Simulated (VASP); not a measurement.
# SrAl2H2 (P-3m1) in VASP: notebook

Runs on SrAl2H2. Level: r2SCAN. Tasks: single point.

All numbers are computed with VASP 6.6.1; they aren't measurements. Logs are shortened: lines on timing, memory, paths and dates and some standing lists are left out, and cuts for length are marked.

## 1. The cell of the first run

It takes space group P-3m1 (No. 164, trigonal). Conventional cell: a = 4.390 Å, b = 4.390 Å, c = 4.580 Å, α = 90.00°, β = 90.00°, γ = 120.00°. Sr (site symmetry -3m) has 6 H at 2.57 Å and 6 Al at 3.29 Å within 3.4 Å. Al (site symmetry 3m) has 1 H at 1.65 Å within 2.2 Å. Within 2.2 Å of H (site symmetry 3m) lie 1 Al at 1.65 Å.

## 2. Single point, r2SCAN (strain -0.030 along x and y, -0.030 along z)

The input, POSCAR:

```
SrAl2H2
1.0
    4.3895390008      0.0000000000      0.0000000000
   -2.1947695004      3.8014522856      0.0000000000
    0.0000000000      0.0000000000      4.5797580000
Sr Al H
1 2 2
Direct
    0.0000000000      0.0000000000      0.0000000000
    0.3333333333      0.6666666667      0.4589000000
    0.6666666667      0.3333333333      0.5411000000
    0.3333333333      0.6666666667      0.0976000000
    0.6666666667      0.3333333333      0.9024000000
```

The input, INCAR.step1:

```
SYSTEM = SrAl2H2
  PREC = Accurate
  ENCUT = 520
  ISMEAR = 0
  SIGMA = 0.15
  LREAL = .False.
  LASPH = .True.
  NELM = 60
  NBANDS = 17
  GGA = PE
  ALGO = Normal
  EDIFF = 1E-4
  LWAVE = .True.
  LCHARG = .False.
```

The input, INCAR.step2:

```
SYSTEM = SrAl2H2
  PREC = Accurate
  ENCUT = 520
  EDIFF = 1E-6
  ISMEAR = 0
  SIGMA = 0.15
  LREAL = .False.
  LASPH = .True.
  NELM = 60
  ALGO = Normal
  ISIF = 2
  LWAVE = .False.
  LCHARG = .False.
  METAGGA = R2SCAN
  LMIXTAU = .True.
  NBANDS = 17
  ISTART = 1
```

The input, KPOINTS:

```
Automatic mesh
0
Gamma
  12 12 10
  0 0 0
```

Potentials or basis: VASP PAW PBE potentials, release 64 (Sr_sv, Al, H).

Started as:

```
$ cat potpaw_PBE.64/Sr_sv/POTCAR potpaw_PBE.64/Al/POTCAR potpaw_PBE.64/H/POTCAR > POTCAR
$ cp INCAR.step1 INCAR
$ mpirun -np 1 vasp_std > vasp.out
$ cp INCAR.step2 INCAR
$ mpirun -np 1 vasp_std > vasp.out
```

OUTCAR:

```text
SYSTEM = SrAl2H2
   PREC = Accurate
   ENCUT = 520
   EDIFF = 1E-6
   ISMEAR = 0
   LREAL = .False.
   LASPH = .True.
   NELM = 60
   ISIF = 2
   METAGGA = R2SCAN
   ISTART = 1

 ion  position               nearest neighbor table
   1  0.000  0.000  0.000-   4 2.57   5 2.57   5 2.57   4 2.57   5 2.57   4 2.57   2 3.29   3 3.29
                             2 3.29   3 3.29   3 3.29   2 3.29   3 3.54   2 3.54   3 3.54   2 3.54
   2  0.333  0.667  0.459-   4 1.65   3 2.56   3 2.56   3 2.56   1 3.29   1 3.29   1 3.29   1 3.54
                             1 3.54   1 3.54
   3  0.667  0.333  0.541-   5 1.65   2 2.56   2 2.56   2 2.56   1 3.29   1 3.29   1 3.29   1 3.54
                             1 3.54   1 3.54
   4  0.333  0.667  0.098-   2 1.65   1 2.57   1 2.57   1 2.57
   5  0.667  0.333  0.902-   3 1.65   1 2.57   1 2.57   1 2.57

  LATTYP: Found a hexagonal cell.
 ALAT       =     4.3895390008
 C/A-ratio  =     1.0433346188

  Lattice vectors:

 A1 = (   4.3895390008,   0.0000000000,   0.0000000000)
 A2 = (  -2.1947695004,   3.8014522856,   0.0000000000)
 A3 = (   0.0000000000,   0.0000000000,   4.5797580000)

Analysis of symmetry for initial positions (statically):
=====================================================================
 Subroutine PRICEL returns:
 Original cell was already a primitive cell.

 Routine SETGRP: Setting up the symmetry group for a
 hexagonal supercell.

 Subroutine GETGRP returns: Found 12 space group operations
 (whereof 12 operations were pure point group operations)
 out of a pool of 24 trial point group operations.

The static configuration has the point symmetry D_3d.

Analysis of symmetry for dynamics (positions and initial velocities):
=====================================================================
 Subroutine PRICEL returns:
 Original cell was already a primitive cell.

 Routine SETGRP: Setting up the symmetry group for a
 hexagonal supercell.

 Subroutine GETGRP returns: Found 12 space group operations
 (whereof 12 operations were pure point group operations)
 out of a pool of 24 trial point group operations.

The dynamic configuration has the point symmetry D_3d.

 Subroutine INISYM returns: Found 12 space group operations
 (whereof 12 operations are pure point group operations),
 and found     1 'primitive' translations

----------------------------------------------------------------------------------------

                                     Primitive cell

  volume of cell :      76.4207

  direct lattice vectors                    reciprocal lattice vectors
     4.389539001  0.000000000  0.000000000     0.227814356  0.131528680  0.000000000
    -2.194769500  3.801452286  0.000000000     0.000000000  0.263057359  0.000000000
     0.000000000  0.000000000  4.579758000     0.000000000  0.000000000  0.218352149

  length of vectors
     4.389539001  4.389539001  4.579758000     0.263057359  0.263057359  0.218352149

  position of ions in fractional coordinates (direct lattice)
     0.000000000  0.000000000  0.000000000
     0.333333333  0.666666667  0.458900000
     0.666666667  0.333333333  0.541100000
     0.333333333  0.666666667  0.097600000
     0.666666667  0.333333333  0.902400000

  ion indices of the primitive-cell ions
   primitive index   ion index
                 1           1
                 2           2
                 3           3
                 4           4
                 5           5

----------------------------------------------------------------------------------------

 KPOINTS: Automatic mesh

Automatic generation of k-mesh.
 Grid dimensions read from file:
 generate k-points for:   12   12   10

 Generating k-lattice:

  Cartesian coordinates                     Fractional coordinates (reciprocal lattice)
     0.018984530  0.010960723  0.000000000     0.083333333  0.000000000  0.000000000
     0.000000000  0.021921447  0.000000000     0.000000000  0.083333333  0.000000000
     0.000000000  0.000000000  0.021835215     0.000000000  0.000000000  0.100000000

  Length of vectors
     0.021921447  0.021921447  0.021835215

  Shift w.r.t. Gamma in fractional coordinates (k-lattice)
     0.000000000  0.000000000  0.000000000

 Subroutine IBZKPT returns following result:
 ===========================================

 Found    162 irreducible k-points:

 Following reciprocal coordinates:
            Coordinates               Weight
  0.000000  0.000000  0.000000      1.000000
  0.083333 -0.000000  0.000000      6.000000
  0.166667  0.000000  0.000000      6.000000
  0.250000  0.000000  0.000000      6.000000
  0.333333  0.000000  0.000000      6.000000
  0.416667  0.000000  0.000000      6.000000
[... 16 lines left out ...]
  0.166667  0.000000  0.100000      6.000000
  0.000000  0.166667  0.100000      6.000000
 [... further k-points ...]
   k-points           NKPTS =    162   k-points in BZ     NKDIM =    162   number of bands    NBANDS=     17
[... 40 lines left out ...]
  Thomas-Fermi vector in A             =   2.144050
   LORBIT       =      0    0 simple, 1 ext, 2 COOP (PROOUT), +10 PAW based schemes
   METAGGA = R2SCAN    functional components
   LHFCALC =     F    Hartree Fock is set to
   AEXX    =    0.0000 exact exchange contribution
   IVDW    =     0    specifies the selected vdW correction
   LEPSILON=     F    determine dielectric tensor
   LRPA    =     F    only Hartree local field effects (RPA)
 non-spin polarized calculation
 Gauss-broadening in eV      SIGMA  =   0.15
  energy-cutoff  :      520.00
  volume of cell :       76.42
 maximum number of plane-waves:      2078
 NGX is ok and might be reduce to    36
   NGX = 17   NGY = 17   NGZ = 17

 number of electron      17.9999999 magnetization

 Free energy of the ion-electron system (eV)
  ---------------------------------------------------
  ext. energy  EPLUGINS =         0.00000000
  ---------------------------------------------------
  free energy    TOTEN  =       -37.21590502 eV

  energy without entropy =      -37.21321194  energy(sigma->0) =      -37.21455848

 E-fermi :   4.6815     XC(G=0):  -9.8492

 val. band max:        4.6631027251   @ k =   0.3333   0.0000   0.1000
 cond. band min:       4.7035182694   @ k =   0.0833  -0.0000   0.4000
 fundamental gap:      0.0404155443
 Fermi energy:         4.6815280702

 k-point     1 :       0.0000    0.0000    0.0000
  band No.  band energies     occupation
      1     -32.2565      2.00000
      2     -13.7067      2.00000
      3     -13.6418      2.00000
      4     -13.6418      2.00000
      5      -4.9209      2.00000
      6       0.0123      2.00000
[... 9 lines left out ...]
     16       9.7810      0.00000
     17       9.7810      0.00000

 k-point     2 :       0.0833   -0.0000    0.0000
  band No.  band energies     occupation
      1     -32.2559      2.00000
      2     -13.7048      2.00000
      3     -13.6564      2.00000
      4     -13.6442      2.00000
      5      -4.8386      2.00000
      6      -0.1123      2.00000
[... 9 lines left out ...]
     16       9.6679      0.00000
     17       9.9439      0.00000

 k-point     3 :       0.1667    0.0000    0.0000
  band No.  band energies     occupation
      1     -32.2543      2.00000
      2     -13.7001      2.00000
      3     -13.6954      2.00000
      4     -13.6510      2.00000
      5      -4.5991      2.00000
      6      -0.4438      2.00000
[... 9 lines left out ...]
     16       9.9324      0.00000
     17      10.4561      0.00000

 k-point     4 :       0.2500    0.0000    0.0000
  band No.  band energies     occupation
      1     -32.2520      2.00000
      2     -13.7488      2.00000
      3     -13.6922      2.00000
      4     -13.6602      2.00000
      5      -4.2236      2.00000
      6      -0.8970      2.00000
[... 9 lines left out ...]
     16      10.4715      0.00000
     17      11.2538      0.00000
[... 343 lines left out ...]
      1     -32.2557      2.00000
      2     -13.7137      2.00000
      3     -13.6556      2.00000
      4     -13.6435      2.00000
      5      -4.7616      2.00000
      6      -0.3693      2.00000
[... 9 lines left out ...]
     16       9.5547      0.00000
     17      10.0469      0.00000

 k-point    23 :       0.1667    0.0000    0.1000
  band No.  band energies     occupation
      1     -32.2540      2.00000
      2     -13.7093      2.00000
      3     -13.6936      2.00000
      4     -13.6503      2.00000
      5      -4.5233      2.00000
      6      -0.6041      2.00000
[... 9 lines left out ...]
     16       9.8753      0.00000
     17      10.1950      0.00000

 k-point    24 :       0.0000    0.1667    0.1000
  band No.  band energies     occupation
      1     -32.2540      2.00000
      2     -13.7082      2.00000
      3     -13.6947      2.00000
      4     -13.6503      2.00000
      5      -4.5282      2.00000
      6      -0.5551      2.00000
[... 9 lines left out ...]
     16       9.9302      0.00000
     17      10.4139      0.00000

 [... further k-points ...]
[... 5 lines left out ...]
  --------------------------------------------------------------------------------------
  -------------------------------------------------------------------------------------
  Total        2.9068030      2.9068030      2.8467281      0.0000000      0.0000000      0.0000000
  in kB       60.9417893     60.9417893     59.6823046      0.0000000      0.0000000      0.0000000
  external PRESSURE =      60.5219611 kB  Pullay stress =       0.0000000 kB

 VOLUME and BASIS-vectors are now :
 -----------------------------------------------------------------------------
  energy-cutoff  :      520.00
  volume of cell :       76.42
      direct lattice vectors                 reciprocal lattice vectors
     4.389539001  0.000000000  0.000000000     0.227814356  0.131528680  0.000000000
    -2.194769500  3.801452286  0.000000000     0.000000000  0.263057359  0.000000000
     0.000000000  0.000000000  4.579758000     0.000000000  0.000000000  0.218352149

 POSITION                                       TOTAL-FORCE (eV/Angst)
 -----------------------------------------------------------------------------------
      0.00000      0.00000      0.00000         0.000000      0.000000     -0.000000
     -0.00000      2.53430      2.10165        -0.000000     -0.000000      0.233937
      2.19477      1.26715      2.47811         0.000000      0.000000     -0.233937
     -0.00000      2.53430      0.44698         0.000000      0.000000     -0.271000
      2.19477      1.26715      4.13277         0.000000     -0.000000      0.271000
 -----------------------------------------------------------------------------------
    total drift:                               -0.000000      0.000000     -0.000000

  FREE ENERGIE OF THE ION-ELECTRON SYSTEM (eV)
  ---------------------------------------------------
  free  energy   TOTEN  =       -37.2159050229 eV

  energy  without entropy=      -37.2132119424  energy(sigma->0) =      -37.21455848
```

It took 10 min on 1 thread of AMD EPYC 9R45 (Zen 5), shared host; peak memory 0.34 GiB.

Results:

```
Free energy            : -37.2159 eV
Pressure               : 6.1 GPa
Largest force          : 0.271 eV/Å
Band gap on the k mesh : zero (bands 9 and 10 overlap by 0.65 eV)
```

Forces in eV/Å, atoms in the order of the input:
```
Sr   0.000  0.000  0.000
Al   0.000  0.000  0.234
Al   0.000  0.000 -0.234
H    0.000  0.000 -0.271
H    0.000  0.000  0.271
```

Stress tensor (GPa, compression positive):
```
6.09 0.00 0.00
0.00 6.09 0.00
0.00 0.00 5.97
```

Levels at points of the mesh, in eV from the Fermi level:
| k point | band 6 | band 7 | band 8 | band 9 | band 10 | band 11 | band 12 | band 13 |
| --- | --- | --- | --- | --- | --- | --- | --- | --- |
| (0.00, 0.00, 0.00) | -4.67 | -3.73 | -0.59 | -0.59 | 0.54 | 3.05 | 3.05 | 4.34 |
| (0.50, 0.00, 0.00) | -6.99 | -3.22 | -2.12 | -1.11 | -0.19 | 2.78 | 2.82 | 3.12 |
| (0.00, 0.00, 0.50) | -7.57 | -2.80 | 0.45 | 0.45 | 1.26 | 1.26 | 2.08 | 2.08 |
| (0.50, 0.00, 0.50) | -6.17 | -4.56 | -4.02 | -1.54 | 1.74 | 3.42 | 4.36 | 5.35 |

Caveat: the cell differs from its parent crystal (strain -0.030 along x and y, -0.030 along z); the cell stands under pressure; the PAW data sets were made with another functional, which shifts forces and pressure a little.

## 3. Single point, r2SCAN (strain -0.030 along x and y, -0.015 along z)

Changes to POSCAR since step 2:

```diff
@@ -4,3 +4,3 @@
    -2.1947695004      3.8014522856      0.0000000000
-    0.0000000000      0.0000000000      4.5797580000
+    0.0000000000      0.0000000000      4.6505790000
 Sr Al H
```

The input, INCAR.step1:

```
PREC = Accurate ; ENCUT = 520
ISMEAR = 0 ; SIGMA = 0.15
LREAL = F ; LASPH = T
NELM = 60 ; NBANDS = 17
GGA = PE ; ALGO = Normal
EDIFF = 1E-4 ; LWAVE = T
LCHARG = F
```

The input, INCAR.step2:

```
PREC = Accurate ; ENCUT = 520
EDIFF = 1E-6 ; ISMEAR = 0
SIGMA = 0.15 ; LREAL = F
LASPH = T ; NELM = 60
ALGO = Normal ; ISIF = 2
LWAVE = F ; LCHARG = F
METAGGA = R2SCAN ; LMIXTAU = T
NBANDS = 17 ; ISTART = 1
```

The input, KPOINTS:

```
regular mesh
0
Gamma
  12 12 10
```

Potentials or basis: VASP PAW PBE potentials, release 64 (Sr_sv, Al, H).

Started as:

```
$ cat potpaw_PBE.64/Sr_sv/POTCAR potpaw_PBE.64/Al/POTCAR potpaw_PBE.64/H/POTCAR > POTCAR
$ cp INCAR.step1 INCAR
$ mpirun -np 1 vasp_std > vasp.out
$ cp INCAR.step2 INCAR
$ mpirun -np 1 vasp_std > vasp.out
```

It took 9.4 min on 1 thread of AMD EPYC 9R45 (Zen 5), shared host; peak memory 0.34 GiB.

The run converged. Its results:

| Item | Value |
| --- | --- |
| Free energy | -37.2511 eV |
| Pressure | 4.9 GPa |
| Largest force | 0.059 eV/Å |
| Band gap on the k mesh | zero (bands 9 and 10 overlap by 0.67 eV) |

Forces on the atoms (eV/Å):
```
Sr   0.000  0.000  0.000
Al   0.000  0.000  0.059
Al   0.000  0.000 -0.059
H    0.000  0.000 -0.057
H    0.000  0.000  0.057
```

Stress tensor (GPa, compression positive):
```
5.67 0.00 0.00
0.00 5.67 0.00
0.00 0.00 3.48
```

Levels at points of the mesh, in eV from the Fermi level:
| k point | band 6 | band 7 | band 8 | band 9 | band 10 | band 11 | band 12 | band 13 |
| --- | --- | --- | --- | --- | --- | --- | --- | --- |
| (0.00, 0.00, 0.00) | -4.64 | -3.81 | -0.53 | -0.53 | 0.51 | 3.06 | 3.06 | 4.29 |
| (0.50, 0.00, 0.00) | -6.92 | -3.25 | -2.20 | -1.09 | -0.22 | 2.66 | 2.70 | 3.07 |
| (0.00, 0.00, 0.50) | -7.52 | -2.76 | 0.46 | 0.46 | 1.32 | 1.32 | 2.11 | 2.11 |
| (0.50, 0.00, 0.50) | -6.13 | -4.53 | -4.03 | -1.51 | 1.71 | 3.30 | 4.35 | 5.31 |

Caveat: the cell differs from its parent crystal (strain -0.030 along x and y, -0.015 along z); the cell stands under pressure; the PAW data sets were made with another functional, which shifts forces and pressure a little.

## 4. Single point, r2SCAN (strain -0.030 along x and y, +0.000 along z)

Changes to POSCAR since step 3:

```diff
@@ -4,3 +4,3 @@
    -2.1947695004      3.8014522856      0.0000000000
-    0.0000000000      0.0000000000      4.6505790000
+    0.0000000000      0.0000000000      4.7214000000
 Sr Al H
```

The input, INCAR.step1:

```
SYSTEM = SrAl2H2
PREC     = Accurate       ! precision mode
ENCUT    = 520            ! plane-wave cutoff, eV
ISMEAR   = 0              ! smearing method
SIGMA    = 0.15           ! smearing width, eV
LREAL    = .False.        ! projectors in reciprocal space
LASPH    = .True.         ! aspherical terms in the spheres
NELM     = 100            ! most SCF steps
NBANDS   = 17             ! bands
GGA      = PE             ! functional
ALGO     = Normal         ! electronic algorithm
EDIFF    = 1E-4           ! SCF threshold, eV
LWAVE    = .True.         ! write WAVECAR
LCHARG   = .False.        ! write CHGCAR
```

The input, INCAR.step2:

```
SYSTEM = SrAl2H2
PREC     = Accurate       ! precision mode
ENCUT    = 520            ! plane-wave cutoff, eV
EDIFF    = 1E-6           ! SCF threshold, eV
ISMEAR   = 0              ! smearing method
SIGMA    = 0.15           ! smearing width, eV
LREAL    = .False.        ! projectors in reciprocal space
LASPH    = .True.         ! aspherical terms in the spheres
NELM     = 100            ! most SCF steps
ALGO     = Normal         ! electronic algorithm
ISIF     = 2              ! what is computed and relaxed
LWAVE    = .False.        ! write WAVECAR
LCHARG   = .True.         ! write CHGCAR
METAGGA  = R2SCAN         ! meta-GGA
LMIXTAU  = .True.       
LELF     = .True.         ! ELF
LVHAR    = .True.       
NBANDS   = 17             ! bands
ISTART   = 1
```

The input, KPOINTS:

```
regular mesh
0
Gamma
  12 12 10
  0 0 0
```

Started as:

```
$ cat potpaw_PBE.64/Sr_sv/POTCAR potpaw_PBE.64/Al/POTCAR potpaw_PBE.64/H/POTCAR > POTCAR
$ cp INCAR.step1 INCAR
$ mpirun -np 1 vasp_std > vasp.out
$ cp INCAR.step2 INCAR
$ mpirun -np 1 vasp_std > vasp.out
```

Wall time 11 min (1 thread of AMD EPYC 9R45 (Zen 5), shared host); peak memory 0.35 GiB.

It converged, with:

| Quantity | Value |
| --- | --- |
| Free energy | -37.2687 eV |
| Pressure | 3.9 GPa |
| Largest force | 0.132 eV/Å |
| Band gap on the k mesh | zero (bands 9 and 10 overlap by 0.70 eV) |

Forces in eV/Å, atoms in the order of the input:
```
Sr   0.000  0.000  0.000
Al   0.000  0.000 -0.090
Al   0.000  0.000  0.090
H    0.000  0.000  0.132
H    0.000  0.000 -0.132
```

Stress tensor (GPa, compression positive):
```
5.28 0.00 0.00
0.00 5.28 0.00
0.00 0.00 1.23
```

Levels at points of the mesh, in eV from the Fermi level:
```csv
k point,band 6,band 7,band 8,band 9,band 10,band 11,band 12,band 13
"(0.00, 0.00, 0.00)",-4.61,-3.88,-0.47,-0.47,0.48,3.07,3.07,4.25
"(0.50, 0.00, 0.00)",-6.85,-3.28,-2.28,-1.07,-0.24,2.55,2.59,3.03
"(0.00, 0.00, 0.50)",-7.47,-2.73,0.46,0.46,1.37,1.37,2.13,2.14
"(0.50, 0.00, 0.50)",-6.09,-4.50,-4.04,-1.48,1.69,3.19,4.34,5.16
```

Caveat: the cell differs from its parent crystal (strain -0.030 along x and y, +0.000 along z); the cell stands under pressure; the PAW data sets were made with another functional, which shifts forces and pressure a little.

## 5. The runs side by side

| cell | gap on the mesh (eV) | pressure (GPa) | largest force (eV/Å) |
| --- | --- | --- | --- |
| a = 4.390, b = 4.390, c = 4.580 Å, angles 90.0, 90.0, 120.0°, 5 atoms | none | 6.1 | 0.27 |
| a = 4.390, b = 4.390, c = 4.651 Å, angles 90.0, 90.0, 120.0°, 5 atoms | none | 4.9 | 0.06 |
| a = 4.390, b = 4.390, c = 4.721 Å, angles 90.0, 90.0, 120.0°, 5 atoms | none | 3.9 | 0.13 |

Alike in all rows: task single point; level r2SCAN; potentials or basis VASP PAW PBE potentials, release 64 (Sr_sv, Al, H); no spin polarisation; k mesh 12 × 12 × 10; cutoff (eV) 520; smearing gaussian 0.15 eV.

Caveats: the cell stands under pressure; the PAW data sets were made with another functional, which shifts forces and pressure a little.

Total energies depend on the potentials used, so only differences within one code and one set of settings carry meaning.

The gap in the log of VASP goes by the Fermi energy; the results here count the filled bands.